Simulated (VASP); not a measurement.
# K2BrCl (R-3m) in VASP: single point with r2SCAN

Aim: the single point of K2BrCl with r2SCAN.

Program: VASP 6.6.1. These are calculated values, not measurements. Logs are shortened: lines on timing, memory, paths and dates and some standing lists are left out, and cuts for length are marked.

## Step 1: The cell of the first run

Symmetry: R-3m, No. 166, trigonal system. Conventional cell: a = 4.572 Å, b = 4.572 Å, c = 22.450 Å, α = 90.00°, β = 90.00°, γ = 120.00°. Around K (site symmetry 3m) lie 3 Cl at 3.19 Å and 3 Br at 3.29 Å. Br (site symmetry -3m) is surrounded by 6 K at 3.29 Å. Cl (site symmetry -3m) has 6 K at 3.19 Å as nearest neighbours.

The cell comes from a database or a generator and needn't be the stable form of this composition.

## Step 2: Single point, r2SCAN (functional r2SCAN, strained and moved within the space group)

Contents of POSCAR:

```
K2BrCl
1.0
    2.2858104298      1.3197132670      7.4833834572
   -2.2858104298      1.3197132670      7.4833834572
    0.0000000000     -2.6394265339      7.4833834572
K Br Cl
2 1 1
Direct
    0.7461906900      0.7461906900      0.7461906900
    0.2538093100      0.2538093100      0.2538093100
    0.5000000000      0.5000000000      0.5000000000
    0.0000000000      0.0000000000      0.0000000000
```

Contents of INCAR.step1:

```
  PREC = Accurate
  ENCUT = 520
  ISMEAR = 0
  SIGMA = 0.02
  LREAL = False
  LASPH = True
  NELM = 100
  NBANDS = 24
  GGA = PE
  ALGO = Normal
  EDIFF = 1E-4
  LWAVE = True
  LCHARG = False
```

Contents of INCAR.step2:

```
  PREC = Accurate
  ENCUT = 520
  EDIFF = 1E-7
  ISMEAR = 0
  SIGMA = 0.02
  LREAL = False
  LASPH = True
  NELM = 100
  ALGO = Normal
  ISIF = 2
  LWAVE = False
  LCHARG = False
  METAGGA = R2SCAN
  LMIXTAU = True
  NBANDS = 24
  ISTART = 1
```

Contents of KPOINTS:

```
regular mesh
0
Gamma
  6 6 6
```

Potentials or basis: VASP PAW PBE potentials, release 64 (K_sv, Br, Cl).

Started as:

```sh
$ cat potpaw_PBE.64/K_sv/POTCAR potpaw_PBE.64/Br/POTCAR potpaw_PBE.64/Cl/POTCAR > POTCAR
$ cp INCAR.step1 INCAR
$ mpirun -np 1 vasp_std > vasp.out
$ cp INCAR.step2 INCAR
$ mpirun -np 1 vasp_std > vasp.out
```

OUTCAR:

```text
PREC = Accurate
   ENCUT = 520
   EDIFF = 1E-7
   ISMEAR = 0
   LREAL = False
   LASPH = True
   NELM = 100
   ISIF = 2
   METAGGA = R2SCAN
   ISTART = 1

 ion  position               nearest neighbor table
   1  0.746  0.746  0.746-   4 3.19   4 3.19   4 3.19   3 3.29   3 3.29   3 3.29
   2  0.254  0.254  0.254-   4 3.19   4 3.19   4 3.19   3 3.29   3 3.29   3 3.29
   3  0.500  0.500  0.500-   2 3.29   1 3.29   2 3.29   2 3.29   1 3.29   1 3.29
   4  0.000  0.000  0.000-   1 3.19   2 3.19   1 3.19   1 3.19   2 3.19   2 3.19

  LATTYP: Found a trigonal (rhomboedric) cell.
 ALAT       =     7.9352126875
 COS(alpha) =     0.8340438801

  Lattice vectors:

 A1 = (   2.2858104298,   1.3197132670,   7.4833834572)
 A2 = (  -2.2858104298,   1.3197132670,   7.4833834572)
 A3 = (   0.0000000000,  -2.6394265339,   7.4833834572)

Analysis of symmetry for initial positions (statically):
=====================================================================
 Subroutine PRICEL returns:
 Original cell was already a primitive cell.

 Routine SETGRP: Setting up the symmetry group for a
 trigonal (rhombohedral) supercell.

 Subroutine GETGRP returns: Found 12 space group operations
 (whereof 12 operations were pure point group operations)
 out of a pool of 12 trial point group operations.

The static configuration has the point symmetry D_3d.

Analysis of symmetry for dynamics (positions and initial velocities):
=====================================================================
 Subroutine PRICEL returns:
 Original cell was already a primitive cell.

 Routine SETGRP: Setting up the symmetry group for a
 trigonal (rhombohedral) supercell.

 Subroutine GETGRP returns: Found 12 space group operations
 (whereof 12 operations were pure point group operations)
 out of a pool of 12 trial point group operations.

The dynamic configuration has the point symmetry D_3d.

 Subroutine INISYM returns: Found 12 space group operations
 (whereof 12 operations are pure point group operations),
 and found     1 'primitive' translations

----------------------------------------------------------------------------------------

                                     Primitive cell

  volume of cell :     135.4469

  direct lattice vectors                    reciprocal lattice vectors
     2.285810430  1.319713267  7.483383457     0.218740799  0.126290059  0.044543131
    -2.285810430  1.319713267  7.483383457    -0.218740799  0.126290059  0.044543131
     0.000000000 -2.639426534  7.483383457     0.000000000 -0.252580118  0.044543131

  length of vectors
     7.935212687  7.935212687  7.935212687     0.256477693  0.256477693  0.256477693

  position of ions in fractional coordinates (direct lattice)
     0.746190690  0.746190690  0.746190690
     0.253809310  0.253809310  0.253809310
     0.500000000  0.500000000  0.500000000
     0.000000000  0.000000000  0.000000000

  ion indices of the primitive-cell ions
   primitive index   ion index
                 1           1
                 2           2
                 3           3
                 4           4

----------------------------------------------------------------------------------------

 KPOINTS: regular mesh

Automatic generation of k-mesh.
 Grid dimensions read from file:
 generate k-points for:    6    6    6

 Generating k-lattice:

  Cartesian coordinates                     Fractional coordinates (reciprocal lattice)
     0.036456800  0.021048343  0.007423855     0.166666667 -0.000000000  0.000000000
    -0.036456800  0.021048343  0.007423855    -0.000000000  0.166666667  0.000000000
     0.000000000 -0.042096686  0.007423855     0.000000000  0.000000000  0.166666667

  Length of vectors
     0.042746282  0.042746282  0.042746282

  Shift w.r.t. Gamma in fractional coordinates (k-lattice)
     0.000000000  0.000000000  0.000000000

 Subroutine IBZKPT returns following result:
 ===========================================

 Found     32 irreducible k-points:

 Following reciprocal coordinates:
            Coordinates               Weight
  0.000000  0.000000  0.000000      1.000000
  0.166667 -0.000000 -0.000000      6.000000
  0.333333 -0.000000  0.000000      6.000000
  0.500000 -0.000000 -0.000000      3.000000
  0.166667  0.166667 -0.000000      6.000000
  0.333333  0.166667 -0.000000     12.000000
[... 16 lines left out ...]
  0.500000  0.500000  0.166667      6.000000
 -0.333333  0.500000  0.166667     12.000000
 [... further k-points ...]
   k-points           NKPTS =     32   k-points in BZ     NKDIM =     32   number of bands    NBANDS=     24
   number of dos      NEDOS =    301   number of ions     NIONS =      4
   total plane-waves  NPLWV = 216000
   dimension x,y,z NGX =    60 NGY =   60 NGZ =   60
   dimension x,y,z NGXF=   120 NGYF=  120 NGZF=  120
   ions per type =               2   1   1
   NGX,Y,Z   is equivalent  to a cutoff of  12.57, 12.57, 12.57 a.u.
   NGXF,Y,Z  is equivalent  to a cutoff of  25.14, 25.14, 25.14 a.u.
 SYSTEM =  unknown system
   PREC   = accura    normal or accurate (medium, high low for compatibility)
   ISTART =      1    job   : 0-new  1-cont  2-samecut
   ICHARG =      0    charge: 1-file 2-atom 10-const
   ISPIN  =      1    spin polarized calculation?
   LNONCOLLINEAR =      F non collinear calculations
   LSORBIT =      F    spin-orbit coupling
   LASPH  =      T    aspherical Exc in radial PAW
   ENCUT  =  520.0 eV  38.22 Ry    6.18 a.u.  14.75 14.75 14.75*2*pi/ulx,y,z
   NELM   =    100;   NELMIN=  2; NELMDL=  0     # of ELM steps
   EDIFF  = 0.1E-06   stopping-criterion for ELM
   LREAL  =      F    real-space projection
   EDIFFG = 0.1E-05   stopping-criterion for IOM
   NSW    =      0    number of steps for IOM
   IBRION =     -1    ionic relax: 0-MD 1-quasi-New 2-CG
   NFREE  =      0    steps in history (QN), initial steepest desc. (CG)
   ISIF   =      2    stress and relaxation
   ISYM   =      2    0-nonsym 1-usesym 2-fastsym
   POTIM  = 0.5000    time-step for ionic-motion
   TEBEG  =    0.0;   TEEND  =   0.0 temperature during run
   PSTRESS=    0.0 pullay stress
   NELECT =      32.0000    total number of electrons
   NUPDOWN=      -1.0000    fix difference up-down
   EMIN   =  10.00;   EMAX   =-10.00  energy-range for DOS
   EFERMI =   0.00;   METHOD = LEGACY
   ISMEAR =     0;   SIGMA  =   0.02  broadening in eV -4-tet -1-fermi 0-gaus
   EFERMI_NEDOS =   21; number of points for ismear=-14 and -15
   IALGO  =     38    algorithm
   IMIX   =      4    mixing-type and parameters
     AMIX     =   0.40;   BMIX     =  1.00
     AMIX_MAG =   1.60;   BMIX_MAG =  1.00
  volume/ion in A,a.u.               =      33.86       228.51
  Fermi-wavevector in a.u.,A,eV,Ry     =   1.012050  1.912496 13.935692  1.024244
  Thomas-Fermi vector in A             =   2.145136
   LORBIT       =      0    0 simple, 1 ext, 2 COOP (PROOUT), +10 PAW based schemes
   METAGGA = R2SCAN    functional components
   LHFCALC =     F    Hartree Fock is set to
   AEXX    =    0.0000 exact exchange contribution
   IVDW    =     0    specifies the selected vdW correction
   LEPSILON=     F    determine dielectric tensor
   LRPA    =     F    only Hartree local field effects (RPA)
 non-spin polarized calculation
 Gauss-broadening in eV      SIGMA  =   0.02
  energy-cutoff  :      520.00
  volume of cell :      135.45
 maximum number of plane-waves:      3682
   NGX = 29   NGY = 29   NGZ = 29

 number of electron      32.0000000 magnetization

 Free energy of the ion-electron system (eV)
  ---------------------------------------------------
  ext. energy  EPLUGINS =         0.00000000
  ---------------------------------------------------
  free energy    TOTEN  =       -39.74120775 eV

  energy without entropy =      -39.74120775  energy(sigma->0) =      -39.74120775

 E-fermi :  -1.9139     XC(G=0):  -7.8027

 val. band max:       -2.0379233267   @ k =   0.0000   0.0000   0.0000
 cond. band min:       3.1533780606   @ k =   0.0000   0.0000   0.0000
 fundamental gap:      5.1913013873
 Fermi energy:        -1.9139024653

 k-point     1 :       0.0000    0.0000    0.0000
  band No.  band energies     occupation
      1     -30.8652      2.00000
      2     -30.8578      2.00000
      3     -15.2336      2.00000
      4     -14.8025      2.00000
      5     -13.5701      2.00000
      6     -13.5701      2.00000
[... 16 lines left out ...]
     23       7.3824      0.00000
     24       7.3824      0.00000

 k-point     2 :       0.1667   -0.0000   -0.0000
  band No.  band energies     occupation
      1     -30.8636      2.00000
      2     -30.8571      2.00000
      3     -15.2185      2.00000
      4     -14.8034      2.00000
      5     -13.5966      2.00000
      6     -13.5759      2.00000
[... 16 lines left out ...]
     23       7.5820      0.00000
     24       7.8104      0.00000

 k-point     3 :       0.3333   -0.0000    0.0000
  band No.  band energies     occupation
      1     -30.8599      2.00000
      2     -30.8562      2.00000
      3     -15.2034      2.00000
      4     -14.7747      2.00000
      5     -13.6403      2.00000
      6     -13.5872      2.00000
[... 16 lines left out ...]
     23       7.9649      0.00000
     24       8.0896      0.00000
[... 514 lines left out ...]
 k-point    23 :       0.5000    0.5000    0.1667
  band No.  band energies     occupation
      1     -30.8592      2.00000
      2     -30.8569      2.00000
      3     -15.2130      2.00000
      4     -14.7602      2.00000
      5     -13.6085      2.00000
      6     -13.5983      2.00000
[... 16 lines left out ...]
     23       8.2780      0.00000
     24       8.2796      0.00000

 k-point    24 :      -0.3333    0.5000    0.1667
  band No.  band energies     occupation
      1     -30.8576      2.00000
      2     -30.8563      2.00000
      3     -15.2029      2.00000
      4     -14.7483      2.00000
      5     -13.6352      2.00000
      6     -13.5972      2.00000
[... 16 lines left out ...]
     23       8.4486      0.00000
     24       8.6480      0.00000

 [... further k-points ...]

------------------------ aborting loop because EDIFF is reached ----------------------------------------

  FORCE on cell =-STRESS in cart. coord.  units (eV):
  Direction    XX          YY          ZZ          XY          YZ          ZX
  --------------------------------------------------------------------------------------
  -------------------------------------------------------------------------------------
  Total       -0.1460575     -0.1460575     -0.1535942      0.0000000     -0.0000000      0.0000000
  in kB       -1.7276880     -1.7276880     -1.8168382      0.0000000     -0.0000000      0.0000000
  external PRESSURE =      -1.7574047 kB  Pullay stress =       0.0000000 kB

 VOLUME and BASIS-vectors are now :
 -----------------------------------------------------------------------------
  energy-cutoff  :      520.00
  volume of cell :      135.45
      direct lattice vectors                 reciprocal lattice vectors
     2.285810430  1.319713267  7.483383457     0.218740799  0.126290059  0.044543131
    -2.285810430  1.319713267  7.483383457    -0.218740799  0.126290059  0.044543131
     0.000000000 -2.639426534  7.483383457     0.000000000 -0.252580118  0.044543131

 POSITION                                       TOTAL-FORCE (eV/Angst)
 -----------------------------------------------------------------------------------
      0.00000      0.00000     16.75209         0.000000     -0.000000     -0.012791
      0.00000      0.00000      5.69806         0.000000      0.000000      0.012791
      0.00000      0.00000     11.22508         0.000000      0.000000     -0.000000
      0.00000      0.00000      0.00000         0.000000      0.000000     -0.000000
 -----------------------------------------------------------------------------------
    total drift:                                0.000000     -0.000000      0.000000

  FREE ENERGIE OF THE ION-ELECTRON SYSTEM (eV)
  ---------------------------------------------------
  free  energy   TOTEN  =       -39.7412077513 eV

  energy  without entropy=      -39.7412077513  energy(sigma->0) =      -39.74120775
```

Wall time 13 min (1 thread of Intel Xeon Platinum 8488C (Sapphire Rapids), shared host); peak memory 0.58 GiB.

What came out:

```yaml
Free_energy: -39.7412 eV
Pressure: -0.2 GPa
Largest_force: 0.013 eV/Å
Band_gap_on_the_k_mesh: 5.19 eV, direct
```

Forces on the atoms (eV/Å):
```
K    0.000  0.000 -0.013
K    0.000  0.000  0.013
Br   0.000  0.000  0.000
Cl   0.000  0.000  0.000
```

Levels at points of the mesh, in eV from the valence-band top:
| k point | band 13 | band 14 | band 15 | band 16 | band 17 | band 18 | band 19 | band 20 |
| --- | --- | --- | --- | --- | --- | --- | --- | --- |
| (0.00, 0.00, 0.00) | -0.72 | -0.19 | 0.00 | 0.00 | 5.19 | 7.36 | 8.42 | 8.42 |
| (0.50, 0.00, 0.00) | -0.84 | -0.78 | -0.43 | -0.21 | 7.30 | 7.36 | 8.05 | 8.57 |
| (0.50, 0.50, 0.00) | -0.78 | -0.58 | -0.34 | -0.20 | 6.49 | 7.37 | 8.34 | 8.74 |
| (0.50, 0.50, 0.50) | -0.69 | -0.64 | -0.04 | -0.04 | 6.42 | 6.45 | 7.92 | 8.43 |

Caveat: the PAW data sets were made with another functional, which shifts forces and pressure a little. A k mesh can miss the band edges.
